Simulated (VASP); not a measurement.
# TaRu (P4/mmm) in VASP: single point with r2SCAN

Aim: the single point of TaRu with r2SCAN.

Program: VASP 6.6.1. These are calculated values, not measurements. Logs are shortened: lines on timing, memory, paths and dates and some standing lists are left out, and cuts for length are marked.

## (1) The cell of the first run

The structure is tetragonal, space group P4/mmm (No. 123). Conventional cell: a = 3.155 Å, b = 3.155 Å, c = 3.206 Å, α = 90.00°, β = 90.00°, γ = 90.00°. Ru (site symmetry 4/mmm) has 8 Ta at 2.75 Å and 6 Ru at 3.15 to 3.21 Å within 3.6 Å. Ta (site symmetry 4/mmm) has 8 Ru at 2.75 Å and 6 Ta at 3.15 to 3.21 Å within 3.6 Å.

## (2) Single point, r2SCAN

File POSCAR:

```
TaRu
1.0
    3.1550000000      0.0000000000      0.0000000000
    0.0000000000      3.1550000000      0.0000000000
    0.0000000000      0.0000000000      3.2060000000
Ru Ta
1 1
Direct
    0.0000000000      0.0000000000      0.0000000000
    0.5000000000      0.5000000000      0.5000000000
```

File INCAR.step1:

```
PREC     = Accurate       # precision mode
ENCUT    = 620            # plane-wave cutoff, eV
ISMEAR   = 0              # smearing method
SIGMA    = 0.1            # smearing width, eV
LREAL    = False          # projectors in reciprocal space
LASPH    = True           # aspherical terms in the spheres
NELM     = 120            # most SCF steps
NBANDS   = 22             # bands
GGA      = PE             # functional
ALGO     = Normal         # electronic algorithm
EDIFF    = 1E-5           # SCF threshold, eV
LWAVE    = True           # write WAVECAR
LCHARG   = False          # write CHGCAR
GGA_COMPAT= False
```

File INCAR.step2:

```
PREC     = Accurate       # precision mode
ENCUT    = 620            # plane-wave cutoff, eV
EDIFF    = 1E-6           # SCF threshold, eV
ISMEAR   = 0              # smearing method
SIGMA    = 0.1            # smearing width, eV
LREAL    = False          # projectors in reciprocal space
LASPH    = True           # aspherical terms in the spheres
NELM     = 120            # most SCF steps
ALGO     = Normal         # electronic algorithm
ISIF     = 2              # what is computed and relaxed
LWAVE    = False          # write WAVECAR
LCHARG   = False          # write CHGCAR
METAGGA  = R2SCAN         # meta-GGA
LMIXTAU  = True         
NBANDS   = 22             # bands
ISTART   = 1            
GGA_COMPAT= False
```

File KPOINTS:

```
regular mesh
0
Gamma
  8 8 8
```

Potentials or basis: VASP PAW PBE potentials, release 64 (Ru_sv, Ta_sv_GW).

Run with:

```sh
$ cat potpaw_PBE.64/Ru_sv/POTCAR potpaw_PBE.64/Ta_sv_GW/POTCAR > POTCAR
$ cp INCAR.step1 INCAR
$ mpirun -np 1 vasp_std > vasp.out
$ cp INCAR.step2 INCAR
$ mpirun -np 1 vasp_std > vasp.out
```

OUTCAR:

```text
PREC = Accurate
   ENCUT = 620
   EDIFF = 1E-6
   ISMEAR = 0
   LREAL = False
   LASPH = True
   NELM = 120
   ISIF = 2
   METAGGA = R2SCAN
   ISTART = 1

 ion  position               nearest neighbor table
   1  0.000  0.000  0.000-   2 2.75   2 2.75   2 2.75   2 2.75   2 2.75   2 2.75   2 2.75   2 2.75

   2  0.500  0.500  0.500-   1 2.75   1 2.75   1 2.75   1 2.75   1 2.75   1 2.75   1 2.75   1 2.75

  LATTYP: Found a simple tetragonal cell.
 ALAT       =     3.1550000000
 C/A-ratio  =     1.0161648177

  Lattice vectors:

 A1 = (   3.1550000000,   0.0000000000,   0.0000000000)
 A2 = (   0.0000000000,   3.1550000000,   0.0000000000)
 A3 = (   0.0000000000,   0.0000000000,   3.2060000000)

Analysis of symmetry for initial positions (statically):
=====================================================================
 Subroutine PRICEL returns:
 Original cell was already a primitive cell.

 Routine SETGRP: Setting up the symmetry group for a
 simple tetragonal supercell.

 Subroutine GETGRP returns: Found 16 space group operations
 (whereof 16 operations were pure point group operations)
 out of a pool of 16 trial point group operations.

The static configuration has the point symmetry D_4h.

Analysis of symmetry for dynamics (positions and initial velocities):
=====================================================================
 Subroutine PRICEL returns:
 Original cell was already a primitive cell.

 Routine SETGRP: Setting up the symmetry group for a
 simple tetragonal supercell.

 Subroutine GETGRP returns: Found 16 space group operations
 (whereof 16 operations were pure point group operations)
 out of a pool of 16 trial point group operations.

The dynamic configuration has the point symmetry D_4h.

 Subroutine INISYM returns: Found 16 space group operations
 (whereof 16 operations are pure point group operations),
 and found     1 'primitive' translations

----------------------------------------------------------------------------------------

                                     Primitive cell

  volume of cell :      31.9126

  direct lattice vectors                    reciprocal lattice vectors
     3.155000000  0.000000000  0.000000000     0.316957211  0.000000000  0.000000000
     0.000000000  3.155000000  0.000000000     0.000000000  0.316957211  0.000000000
     0.000000000  0.000000000  3.206000000     0.000000000  0.000000000  0.311915159

  length of vectors
     3.155000000  3.155000000  3.206000000     0.316957211  0.316957211  0.311915159
[... 79 lines left out ...]
   ENCUT  =  620.0 eV  45.57 Ry    6.75 a.u.   6.41  6.41  6.51*2*pi/ulx,y,z
   NELM   =    120;   NELMIN=  2; NELMDL=  0     # of ELM steps
   EDIFF  = 0.1E-05   stopping-criterion for ELM
   LREAL  =      F    real-space projection
   EDIFFG = 0.1E-04   stopping-criterion for IOM
   NSW    =      0    number of steps for IOM
   IBRION =     -1    ionic relax: 0-MD 1-quasi-New 2-CG
   NFREE  =      0    steps in history (QN), initial steepest desc. (CG)
   ISIF   =      2    stress and relaxation
   ISYM   =      2    0-nonsym 1-usesym 2-fastsym
   POTIM  = 0.5000    time-step for ionic-motion
   TEBEG  =    0.0;   TEEND  =   0.0 temperature during run
   PSTRESS=    0.0 pullay stress
   NELECT =      29.0000    total number of electrons
   NUPDOWN=      -1.0000    fix difference up-down
   EMIN   =  10.00;   EMAX   =-10.00  energy-range for DOS
   EFERMI =   0.00;   METHOD = LEGACY
   ISMEAR =     0;   SIGMA  =   0.10  broadening in eV -4-tet -1-fermi 0-gaus
   EFERMI_NEDOS =   21; number of points for ismear=-14 and -15
   IALGO  =     38    algorithm
   IMIX   =      4    mixing-type and parameters
     AMIX     =   0.40;   BMIX     =  1.00
     AMIX_MAG =   1.60;   BMIX_MAG =  1.00
  volume/ion in A,a.u.               =      15.96       107.68
  Fermi-wavevector in a.u.,A,eV,Ry     =   1.585697  2.996532 34.210945  2.514434
  Thomas-Fermi vector in A             =   2.685121
   LORBIT       =      0    0 simple, 1 ext, 2 COOP (PROOUT), +10 PAW based schemes
   METAGGA = R2SCAN    functional components
   LHFCALC =     F    Hartree Fock is set to
   AEXX    =    0.0000 exact exchange contribution
   IVDW    =     0    specifies the selected vdW correction
   LEPSILON=     F    determine dielectric tensor
   LRPA    =     F    only Hartree local field effects (RPA)
 non-spin polarized calculation
 Gauss-broadening in eV      SIGMA  =   0.10
  energy-cutoff  :      620.00
  volume of cell :       31.91
 maximum number of plane-waves:      1141
 NGX is ok and might be reduce to    28
   NGX = 13   NGY = 13   NGZ = 13

 number of electron      29.0000003 magnetization

 Free energy of the ion-electron system (eV)
  ---------------------------------------------------
  ext. energy  EPLUGINS =         0.00000000
  ---------------------------------------------------
  free energy    TOTEN  =       -77.19784100 eV

  energy without entropy =      -77.18398815  energy(sigma->0) =      -77.19091457

 E-fermi :  13.2938     XC(G=0): -14.6857

 val. band max:       13.2928470443   @ k =   0.5000   0.0000   0.0000
 cond. band min:      13.3247593404   @ k =   0.0000   0.0000   0.5000
 fundamental gap:      0.0319122960
 Fermi energy:        13.2937582885

 k-point     1 :       0.0000    0.0000    0.0000
  band No.  band energies     occupation
      1     -62.1884      2.00000
      2     -57.5725      2.00000
      3     -31.3932      2.00000
      4     -31.3932      2.00000
      5     -31.3787      2.00000
      6     -23.1279      2.00000
[... 589 lines left out ...]
     21      26.2547      0.00000
     22      27.2024      0.00000

 [... further k-points ...]

------------------------ aborting loop because EDIFF is reached ----------------------------------------

  FORCE on cell =-STRESS in cart. coord.  units (eV):
  Direction    XX          YY          ZZ          XY          YZ          ZX
  --------------------------------------------------------------------------------------
  -------------------------------------------------------------------------------------
  Total       -1.2303454     -1.2303454     -0.1546736      0.0000000      0.0000000      0.0000000
  in kB      -61.7696859    -61.7696859     -7.7654145      0.0000000      0.0000000      0.0000000
  external PRESSURE =     -43.7682621 kB  Pullay stress =       0.0000000 kB

 VOLUME and BASIS-vectors are now :
 -----------------------------------------------------------------------------
  energy-cutoff  :      620.00
  volume of cell :       31.91
      direct lattice vectors                 reciprocal lattice vectors
     3.155000000  0.000000000  0.000000000     0.316957211  0.000000000  0.000000000
     0.000000000  3.155000000  0.000000000     0.000000000  0.316957211  0.000000000
     0.000000000  0.000000000  3.206000000     0.000000000  0.000000000  0.311915159

 POSITION                                       TOTAL-FORCE (eV/Angst)
 -----------------------------------------------------------------------------------
      0.00000      0.00000      0.00000         0.000000      0.000000      0.000000
      1.57750      1.57750      1.60300         0.000000      0.000000      0.000000
 -----------------------------------------------------------------------------------
    total drift:                                0.000000      0.000000      0.000000

  FREE ENERGIE OF THE ION-ELECTRON SYSTEM (eV)
  ---------------------------------------------------
  free  energy   TOTEN  =       -77.1978409960 eV

  energy  without entropy=      -77.1839881454  energy(sigma->0) =      -77.19091457
```

OUTCAR.step1:

```text
PREC = Accurate
   ENCUT = 620
   ISMEAR = 0
   LREAL = False
   LASPH = True
[... 824 lines left out ...]
      0.00000      0.00000      0.00000         0.000000      0.000000      0.000000
      1.57750      1.57750      1.60300         0.000000      0.000000      0.000000
 -----------------------------------------------------------------------------------
    total drift:                                0.000000      0.000000      0.000000

  FREE ENERGIE OF THE ION-ELECTRON SYSTEM (eV)
  ---------------------------------------------------
  free  energy   TOTEN  =       -24.1483978997 eV

  energy  without entropy=      -24.1333529269  energy(sigma->0) =      -24.14087541
```

OSZICAR.step1:

```text
N       E                     dE             d eps       ncg     rms          rms(c)
DAV:   1     0.339488346085E+03    0.33949E+03   -0.18641E+04  3308   0.155E+03
DAV:   2    -0.104991308141E+02   -0.34999E+03   -0.33682E+03  3840   0.479E+02
DAV:   3    -0.258035009792E+02   -0.15304E+02   -0.15131E+02  4490   0.972E+01
DAV:   4    -0.260207111225E+02   -0.21721E+00   -0.21716E+00  3662   0.995E+00
DAV:   5    -0.260246829129E+02   -0.39718E-02   -0.39715E-02  4526   0.117E+00    0.782E+01
DAV:   6    -0.248421467623E+02    0.11825E+01   -0.51128E+00  3642   0.105E+01    0.657E+01
DAV:   7    -0.264593528367E+02   -0.16172E+01   -0.16868E+01  3572   0.242E+01    0.168E+01
DAV:   8    -0.241571676166E+02    0.23022E+01   -0.69630E+00  3548   0.141E+01    0.775E+00
DAV:   9    -0.241489635940E+02    0.82040E-02   -0.23773E-01  3792   0.366E+00    0.448E+00
DAV:  10    -0.241489969048E+02   -0.33311E-04   -0.92419E-03  3640   0.639E-01    0.344E+00
DAV:  11    -0.241487957506E+02    0.20115E-03   -0.60751E-03  3804   0.430E-01    0.564E+00
DAV:  12    -0.241484481121E+02    0.34764E-03   -0.74783E-04  3758   0.193E-01    0.212E+00
DAV:  13    -0.241483982590E+02    0.49853E-04   -0.10620E-04  3768   0.738E-02    0.324E-02
DAV:  14    -0.241483978997E+02    0.35929E-06   -0.16667E-05  2194   0.224E-02
   1 F= -.24148398E+02 E0= -.24140875E+02  d E =-.150450E-01
```

Wall time 2 min (1 thread of AMD EPYC 9R45 (Zen 5), shared host); peak memory 0.2 GiB.

Results:

```
Free energy            : -77.1978 eV
Pressure               : -4.4 GPa
Band gap on the k mesh : zero (an odd number of electrons rules out a gap without spin polarisation)
```

Levels at points of the mesh, in eV from the Fermi level:
```csv
k point,band 13,band 14,band 15,band 16,band 17,band 18
"(0.00, 0.00, 0.00)",-2.64,-2.51,0.93,1.17,4.14,4.15
"(0.50, 0.00, 0.00)",-2.64,-2.48,-1.63,-0.21,0.00,0.91
"(0.50, 0.50, 0.00)",-0.31,0.25,0.38,0.38,1.82,4.34
"(0.00, 0.00, 0.50)",-2.59,-2.58,-1.58,0.03,0.03,0.65
"(0.50, 0.00, 0.50)",-0.42,0.06,0.24,0.27,1.54,4.21
"(0.50, 0.50, 0.50)",-3.16,-3.16,-0.32,-0.24,4.35,4.51
```

Caveat: the stress differs along the axes, from -6 to -1 GPa; the PAW data sets were made with another functional, which shifts forces and pressure a little; spin-orbit coupling is left out, which moves the levels of the heavy elements.

The gap in the log of VASP goes by the Fermi energy; the results here count the filled bands.